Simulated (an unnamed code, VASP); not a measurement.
# Cross-check of ZnS between VASP and the unnamed code, part 2 of 2

Wanted: the spread between two codes on one cell, functional and k mesh. The cell is taken from a series of runs on this material, whose earlier steps may have relaxed, scaled, displaced or heated it; both programs get it as it stands.

VASP 6.6.1 and the unnamed code.

So far: Starting point; the unnamed code: dielectric response, PBEsol.

**3. VASP: dielectric response, PBEsol**

Level of this step: PBEsol; plane waves and PAW (Zn, S) (VASP).

The same cell, functional and mesh now go to VASP, with its own data sets.

Lines of VASP's logs that name or quote its potential files are left out.

INCAR reads:

```
SYSTEM = ZnS
PREC = Accurate
ENCUT = 400
EDIFF = 1E-08
NELM = 120
ISMEAR = 0
SIGMA = 0.01
LREAL = .FALSE.
ALGO = Normal
GGA = PS
NBANDS = 15
LORBIT = 11
LWAVE = .FALSE.
LCHARG = .FALSE.
ISIF = 2
LEPSILON = .TRUE.
LASPH = .TRUE.
GGA_COMPAT = .FALSE.
EFERMI = MIDGAP
KPAR = 2
```

POSCAR reads:

```
ZnS
1.0
    0.0000000000      2.7020000000      2.7020000000
    2.7020000000      0.0000000000      2.7020000000
    2.7020000000      2.7020000000      0.0000000000
Zn S
1 1
Direct
    0.2500000000      0.2500000000      0.2500000000
    0.0000000000      0.0000000000      0.0000000000
```

KPOINTS reads:

```
Automatic mesh
0
Gamma
10 10 10
0 0 0
```

PAW data sets: Zn and S (PBE family, release 64).

The run is started by

```sh
$ mpirun -np 2 vasp_std
```

Numbers of over 12 decimals in the logs are rounded to 6 here.

Log:

```text
[banner, memory and clock lines left out]
running    2 mpi-ranks, on    1 nodes
 distrk:  each k-point on    1 cores,    2 groups
 distr:  one band on    1 cores,    1 groups

 POSCAR found type information on POSCAR ZnS
 POSCAR found :  2 types and       2 ions
|                                                                             |
|               ----> ADVICE to this user running VASP <----                  |
|                                                                             |
|     You enforced a specific xc type in the INCAR file but a different       |
|     [... a line on the potential file left out ...]
|     I HOPE YOU KNOW WHAT YOU ARE DOING!                                     |
|                                                                             |

 LDA part: xc-table for (Slater+PW92), standard interpolation
 POSCAR, INCAR and KPOINTS ok, starting setup
 FFT: planning ... GRIDC
 FFT: planning ... GRID_SOFT
 FFT: planning ... GRID
 WAVECAR not read
 entering main loop
       N       E                     dE             d eps       ncg     rms          rms(c)
DAV:   1     0.731229291930E+02    0.73123E+02   -0.73143E+03  1410   0.117E+03
DAV:   2    -0.355733569757E+01   -0.76680E+02   -0.72243E+02  1613   0.235E+02
DAV:   3    -0.794488417152E+01   -0.43875E+01   -0.43691E+01  1774   0.570E+01
DAV:   4    -0.798585764930E+01   -0.40973E-01   -0.40966E-01  1676   0.579E+00
DAV:   5    -0.798633957757E+01   -0.48193E-03   -0.48192E-03  1844   0.598E-01    0.664E+00
DAV:   6    -0.760422006225E+01    0.38212E+00   -0.83793E-01  2043   0.342E+01    0.522E+00
DAV:   7    -0.758533396630E+01    0.18886E-01   -0.24494E-01  1613   0.505E+00    0.254E+00
DAV:   8    -0.758209024747E+01    0.32437E-02   -0.51091E-03  1966   0.882E-01    0.608E-01
DAV:   9    -0.758192102239E+01    0.16923E-03   -0.93541E-04  1683   0.277E-01    0.935E-02
DAV:  10    -0.758200817132E+01   -0.87149E-04   -0.15576E-04  1649   0.981E-02    0.298E-02
DAV:  11    -0.758200055747E+01    0.76138E-05   -0.24150E-05  1753   0.431E-02    0.660E-03
DAV:  12    -0.758200079089E+01   -0.23342E-06   -0.27083E-06  1662   0.200E-02    0.396E-03
DAV:  13    -0.758200076787E+01    0.23020E-07   -0.29096E-07  1585   0.436E-03    0.966E-04
DAV:  14    -0.758200076241E+01    0.54613E-08   -0.37500E-08  2189   0.444E-03
   1 F= -.75820008E+01 E0= -.75820008E+01  d E =0.000000E+00
 Linear response reoptimize wavefunctions to high precision
DAV:   1    -0.758200075999E+01    0.24231E-08   -0.12676E-08  1797   0.171E-03
DAV:   2    -0.758200076013E+01   -0.14666E-09   -0.11726E-09   915   0.284E-04
DAV:   3    -0.758200076013E+01   -0.13642E-11   -0.50841E-11   831   0.610E-05
 Linear response G [H, r] |phi>, progress :
  Direction:   1
       N       E                     dE             d eps       ncg     rms
RMM:   1    -0.515910492175E+02   -0.51591E+02    0.10560E+02  2412   0.693E+01
RMM:   2    -0.507082982825E+02    0.88275E+00   -0.94282E+00  2432   0.250E+01
RMM:   3    -0.508962270589E+02   -0.18793E+00   -0.54925E-01  2643   0.573E+00
RMM:   4    -0.509060362976E+02   -0.98092E-02   -0.14772E-02  2696   0.111E+00
RMM:   5    -0.509068658644E+02   -0.82957E-03   -0.20202E-03  2757   0.259E-01
RMM:   6    -0.509068401572E+02    0.25707E-04   -0.29968E-05  2767   0.680E-02
RMM:   7    -0.509068545959E+02   -0.14439E-04   -0.45804E-05  2795   0.196E-02
RMM:   8    -0.509068502290E+02    0.43668E-05    0.13490E-05  2794   0.644E-03
RMM:   9    -0.509068514467E+02   -0.12176E-05    0.29464E-05  2584   0.231E-03
RMM:  10    -0.509068519698E+02   -0.52310E-06    0.19707E-06  2118   0.113E-03
RMM:  11    -0.509068521782E+02   -0.20842E-06    0.15475E-05  1891   0.694E-04
RMM:  12    -0.509068521045E+02    0.73688E-07   -0.17852E-05  1638   0.597E-04
RMM:  13    -0.509068522623E+02   -0.15777E-06    0.43698E-06  1500   0.515E-04
RMM:  14    -0.509068520793E+02    0.18296E-06   -0.24743E-05  1398   0.539E-04
RMM:  15    -0.509068523080E+02   -0.22866E-06   -0.47871E-06  1296   0.509E-04
RMM:  16    -0.509068524743E+02   -0.16629E-06   -0.32746E-05  1214   0.543E-04
 Linear response G [H, r] |phi>, progress :
  Direction:   2
       N       E                     dE             d eps       ncg     rms
RMM:   1    -0.526337176092E+02   -0.52634E+02    0.77418E+01  2417   0.676E+01
RMM:   2    -0.523194774799E+02    0.31424E+00   -0.85225E+00  2429   0.238E+01
RMM:   3    -0.524416618381E+02   -0.12218E+00   -0.44895E-01  2621   0.518E+00
RMM:   4    -0.524489976662E+02   -0.73358E-02   -0.11860E-02  2705   0.103E+00
RMM:   5    -0.524497998438E+02   -0.80218E-03   -0.21302E-03  2748   0.245E-01
RMM:   6    -0.524497533231E+02    0.46521E-04   -0.23062E-05  2761   0.650E-02
RMM:   7    -0.524497684665E+02   -0.15143E-04   -0.67371E-05  2774   0.189E-02
RMM:   8    -0.524497633960E+02    0.50706E-05   -0.12425E-06  2787   0.639E-03
RMM:   9    -0.524497648229E+02   -0.14269E-05   -0.55747E-05  2517   0.232E-03
RMM:  10    -0.524497644560E+02    0.36685E-06   -0.71111E-05  2105   0.115E-03
RMM:  11    -0.524497639220E+02    0.53405E-06   -0.44167E-05  1849   0.668E-04
RMM:  12    -0.524497640691E+02   -0.14718E-06   -0.55471E-05  1611   0.524E-04
RMM:  13    -0.524497637875E+02    0.28166E-06   -0.34028E-05  1471   0.494E-04
RMM:  14    -0.524497640299E+02   -0.24240E-06   -0.67031E-05  1390   0.445E-04
[...]
RMM:   9    -0.696140971135E+00   -0.70478E-08   -0.26963E-08  1612   0.155E-04
 change of polarisation eV/A/(eV/A) component  1 :     1.392     0.625     0.153
 dielectric tensor                  component  1 :     7.386     2.867     0.704
 Linear response to external field (no local field effect), progress :
  Direction:   2
       N       E                     dE             d eps       ncg     rms          rms(c)
RMM:   1    -0.699270994051E+00   -0.69927E+00   -0.28221E+00  1922   0.387E+00
RMM:   2    -0.737620703471E+00   -0.38350E-01   -0.15432E-02  2497   0.854E-01
RMM:   3    -0.737972652036E+00   -0.35195E-03   -0.52412E-04  2539   0.151E-01
RMM:   4    -0.737980349744E+00   -0.76977E-05   -0.41719E-05  2595   0.309E-02
RMM:   5    -0.737980800490E+00   -0.45075E-06   -0.37523E-06  2607   0.838E-03
RMM:   6    -0.737980917781E+00   -0.11729E-06   -0.10381E-06  2598   0.265E-03
RMM:   7    -0.737980890720E+00    0.27061E-07    0.57553E-08  2239   0.954E-04
RMM:   8    -0.737980914989E+00   -0.24269E-07   -0.81112E-08  1640   0.371E-04
RMM:   9    -0.737980908913E+00    0.60760E-08    0.86974E-09  1605   0.171E-04
 change of polarisation eV/A/(eV/A) component  2 :     0.625     1.476    -0.228
 dielectric tensor                  component  2 :     2.866     7.769    -1.045
 Linear response to external field (no local field effect), progress :
  Direction:   3
       N       E                     dE             d eps       ncg     rms          rms(c)
RMM:   1    -0.356223279835E+00   -0.35622E+00   -0.12508E+00  1919   0.342E+00
RMM:   2    -0.379818615003E+00   -0.23595E-01   -0.13198E-02  2563   0.741E-01
RMM:   3    -0.380061083175E+00   -0.24247E-03   -0.32063E-04  2517   0.124E-01
RMM:   4    -0.380066703707E+00   -0.56205E-05   -0.23279E-05  2528   0.214E-02
RMM:   5    -0.380066966838E+00   -0.26313E-06   -0.28946E-06  2611   0.505E-03
RMM:   6    -0.380066985422E+00   -0.18584E-07   -0.57948E-07  2548   0.138E-03
RMM:   7    -0.380066996805E+00   -0.11383E-07   -0.13614E-07  2175   0.456E-04
RMM:   8    -0.380066995628E+00    0.11769E-08   -0.33714E-08  1593   0.173E-04
 change of polarisation eV/A/(eV/A) component  3 :     0.154    -0.228     0.760
 dielectric tensor                  component  3 :     0.707    -1.046     4.486
 Linear response to external field, progress :
  Direction:   1
       N       E                     dE             d eps       ncg     rms          rms(c)
RMM:   1    -0.572330464499E+00   -0.57233E+00   -0.22370E+00  6930   0.373E+00
RMM:   2    -0.604408477317E+00   -0.32078E-01   -0.14451E-02  9239   0.815E-01    0.144E+00
RMM:   3    -0.571377561760E+00    0.33031E-01   -0.27521E-02  8935   0.867E-01    0.768E-01
RMM:   4    -0.583286058333E+00   -0.11908E-01   -0.18864E-02  9136   0.731E-01    0.206E-01
RMM:   5    -0.595197325329E+00   -0.11911E-01   -0.10251E-03  9000   0.203E-01    0.444E-02
RMM:   6    -0.595708628900E+00   -0.51130E-03   -0.15829E-04  9251   0.690E-02    0.235E-02
RMM:   7    -0.596453476345E+00   -0.74485E-03   -0.19264E-05  9100   0.255E-02    0.267E-03
RMM:   8    -0.596477606644E+00   -0.24130E-04   -0.29488E-07  9524   0.520E-03    0.150E-03
RMM:   9    -0.596470618720E+00    0.69879E-05   -0.44540E-08  9502   0.190E-03    0.439E-04
RMM:  10    -0.596476781429E+00   -0.61627E-05   -0.33933E-08  9388   0.445E-04    0.204E-04
RMM:  11    -0.596475458006E+00    0.13234E-05   -0.10722E-09  8654   0.226E-04    0.207E-05
RMM:  12    -0.596475380762E+00    0.77243E-07    0.44688E-08  6241   0.620E-05    0.674E-06
 change of polarisation eV/A/(eV/A) component  1 :     1.115     0.239     0.138
 dielectric tensor                  component  1 :     6.113     1.095     0.631
 Linear response to external field, progress :
  Direction:   2
       N       E                     dE             d eps       ncg     rms          rms(c)
RMM:   1    -0.572454657406E+00   -0.57245E+00   -0.22383E+00  6930   0.373E+00
RMM:   2    -0.604400308853E+00   -0.31946E-01   -0.14422E-02  9244   0.815E-01    0.144E+00
RMM:   3    -0.571376551442E+00    0.33024E-01   -0.27578E-02  8945   0.867E-01    0.768E-01
RMM:   4    -0.583276073801E+00   -0.11900E-01   -0.18782E-02  9142   0.731E-01    0.206E-01
RMM:   5    -0.595184799474E+00   -0.11909E-01   -0.97859E-04  9005   0.203E-01    0.443E-02
RMM:   6    -0.595710513921E+00   -0.52571E-03   -0.14319E-04  9257   0.686E-02    0.233E-02
RMM:   7    -0.596452637164E+00   -0.74212E-03   -0.14517E-05  9097   0.253E-02    0.265E-03
RMM:   8    -0.596476717551E+00   -0.24080E-04    0.84837E-08  9524   0.514E-03    0.148E-03
RMM:   9    -0.596470128804E+00    0.65887E-05    0.26328E-08  9495   0.188E-03    0.437E-04
RMM:  10    -0.596476229260E+00   -0.61005E-05   -0.10092E-07  9388   0.440E-04    0.204E-04
RMM:  11    -0.596474896783E+00    0.13325E-05   -0.52482E-08  8655   0.225E-04    0.204E-05
RMM:  12    -0.596474825258E+00    0.71526E-07   -0.10453E-07  6239   0.623E-05    0.679E-06
 change of polarisation eV/A/(eV/A) component  2 :     0.214     1.115     0.116
 dielectric tensor                  component  2 :     0.981     6.113     0.532
 Linear response to external field, progress :
  Direction:   3
       N       E                     dE             d eps       ncg     rms          rms(c)
RMM:   1    -0.572342450481E+00   -0.57234E+00   -0.22372E+00  6927   0.373E+00
RMM:   2    -0.604400528348E+00   -0.32058E-01   -0.14438E-02  9236   0.815E-01    0.144E+00
RMM:   3    -0.571377716472E+00    0.33023E-01   -0.27522E-02  8936   0.867E-01    0.768E-01
RMM:   4    -0.583281716279E+00   -0.11904E-01   -0.18807E-02  9134   0.731E-01    0.206E-01
RMM:   5    -0.595192389555E+00   -0.11911E-01   -0.98464E-04  9003   0.203E-01    0.444E-02
RMM:   6    -0.595708781373E+00   -0.51639E-03   -0.14561E-04  9251   0.690E-02    0.234E-02
RMM:   7    -0.596453695459E+00   -0.74491E-03   -0.15047E-05  9096   0.255E-02    0.267E-03
RMM:   8    -0.596478286287E+00   -0.24591E-04    0.58668E-08  9519   0.520E-03    0.149E-03
RMM:   9    -0.596471355682E+00    0.69306E-05    0.60780E-09  9495   0.190E-03    0.439E-04
RMM:  10    -0.596477524963E+00   -0.61693E-05   -0.14770E-08  9387   0.443E-04    0.204E-04
RMM:  11    -0.596476207805E+00    0.13172E-05    0.10883E-08  8637   0.225E-04    0.207E-05
RMM:  12    -0.596476132982E+00    0.74823E-07   -0.31268E-10  6254   0.615E-05    0.676E-06
 change of polarisation eV/A/(eV/A) component  3 :     0.173     0.203     1.115
 dielectric tensor                  component  3 :     0.794     0.931     6.113
 Born effective charges drift removed
```

OUTCAR, selected parts (step 3):

```text
ion  position               nearest neighbor table
   1  0.250  0.250  0.250-   2 2.34   2 2.34   2 2.34   2 2.34
   2  0.000  0.000  0.000-   1 2.34   1 2.34   1 2.34   1 2.34

  LATTYP: Found a face centered cubic cell.
 ALAT       =     5.4040000000

 Subroutine GETGRP returns: Found 24 space group operations
 (whereof 24 operations were pure point group operations)

The static configuration has the point symmetry T_d .

 Found     47 irreducible k-points:

   k-points           NKPTS =     47   k-points in BZ     NKDIM =     47   number of bands    NBANDS=     15

   dimension x,y,z NGX =    28 NGY =   28 NGZ =   28
   dimension x,y,z NGXF=    56 NGYF=   56 NGZF=   56

   ENCUT  =  400.0 eV  29.40 Ry    5.42 a.u.   6.23  6.23  6.23*2*pi/ulx,y,z

   NELECT =      18.0000    total number of electrons

 k-points in reciprocal lattice and weights: Automatic mesh
   0.00000000  0.00000000  0.00000000       0.001
   0.10000000  0.00000000  0.00000000       0.008
   0.20000000  0.00000000  0.00000000       0.008
   0.30000000  0.00000000  0.00000000       0.008
   0.40000000  0.00000000  0.00000000       0.008
   0.50000000  0.00000000  0.00000000       0.004
   0.10000000  0.10000000  0.00000000       0.006
   0.20000000  0.10000000  0.00000000       0.024
   0.30000000  0.10000000  0.00000000       0.024
[...]
-0.30000000  0.40000000  0.20000000       0.024
  -0.30000000  0.50000000  0.20000000       0.012

 average (electrostatic) potential at core
       1 -36.0788       2 -88.6912

  Total       -0.5022152     -0.5022152     -0.5022152     -0.0000000     -0.0000000     -0.0000000
  in kB      -20.3945624    -20.3945624    -20.3945624     -0.0000000     -0.0000000     -0.0000000
  external PRESSURE =     -20.3945624 kB  Pullay stress =       0.0000000 kB

  energy-cutoff  :      400.00
  volume of cell :       39.45
      direct lattice vectors                 reciprocal lattice vectors
     0.000000000  2.702000000  2.702000000    -0.185048113  0.185048113  0.185048113
     2.702000000  0.000000000  2.702000000     0.185048113 -0.185048113  0.185048113
     2.702000000  2.702000000  0.000000000     0.185048113  0.185048113 -0.185048113

 POSITION                                       TOTAL-FORCE (eV/Angst)
 -----------------------------------------------------------------------------------
      1.35100      1.35100      1.35100         0.000000      0.000000     -0.000000
      0.00000      0.00000      0.00000        -0.000000     -0.000000      0.000000
 -----------------------------------------------------------------------------------
    total drift:                               -0.000000     -0.000000     -0.000000

 MACROSCOPIC STATIC DIELECTRIC TENSOR (including local field effects in DFT)
 ------------------------------------------------------
           6.112571     0.000000     0.000000
           0.000000     6.112571     0.000000
          -0.000000    -0.000000     6.112571
 ------------------------------------------------------

 PIEZOELECTRIC TENSOR (including local field effects)  for field in x, y, z        (C/m^2)
          XX          YY          ZZ          XY          YZ          ZX
  --------------------------------------------------------------------------------
  x     0.00000     0.00000    -0.00000     0.00000     0.68192     0.00000
  y     0.00000    -0.00000     0.00000     0.00000     0.00000     0.68192
  z    -0.00000    -0.00000     0.00000     0.68192     0.00000     0.00000

 BORN EFFECTIVE CHARGES (including local field effects) (in |e|, cummulative output)
 ---------------------------------------------------------------------------------
 ion    1
    1     1.99864     0.00000     0.00000
    2    -0.00000     1.99864     0.00000
    3     0.00000    -0.00000     1.99864
 ion    2
    1    -1.99864    -0.00000    -0.00000
    2     0.00000    -1.99864    -0.00000
    3    -0.00000     0.00000    -1.99864
```

**4. Side by side**

Known differences besides the potentials themselves: fixed occupations in the unnamed code, narrow Gaussian smearing in VASP; the cutoff is 420 eV in the unnamed code and 400 eV in VASP; the unnamed code makes its cores anew for this functional, VASP keeps those of its PBE data sets. Total energies have different zeros and are not compared.

The two programs side by side:

```tsv
quantity	unnamed code	VASP	difference
ε∞ xx	6.09	6.11	-0.36 %
ε∞ yy	6.09	6.11	-0.36 %
ε∞ zz	6.09	6.11	-0.36 %
```

**5. Outcome**

| Item | Value |
| --- | --- |
| difference in ε∞ xx (dielectric response, PBEsol) | -0.36 % |

**Reading.** The difference in ε∞ xx is -0.36 % (dielectric response, PBEsol), within the 5 % picked in this series as the mark of a large difference. How closely two codes agree says nothing of how well the functional describes the real material.

[Lines on the potential files, build, host, timing and source positions are cut from VASP's logs without a mark.]

[Logs are printed without paths, hosts, clocks, repeated set-up lines and the standing remarks that a program may print on its own settings, such as how far it seeks lower states.]

[Hosts, paths, dates, database ids (printed as entryN), source tags and the programs' standing remarks are cut or masked in the printed files.]

[VASP runs that did not converge can be left out without a line of their own.]
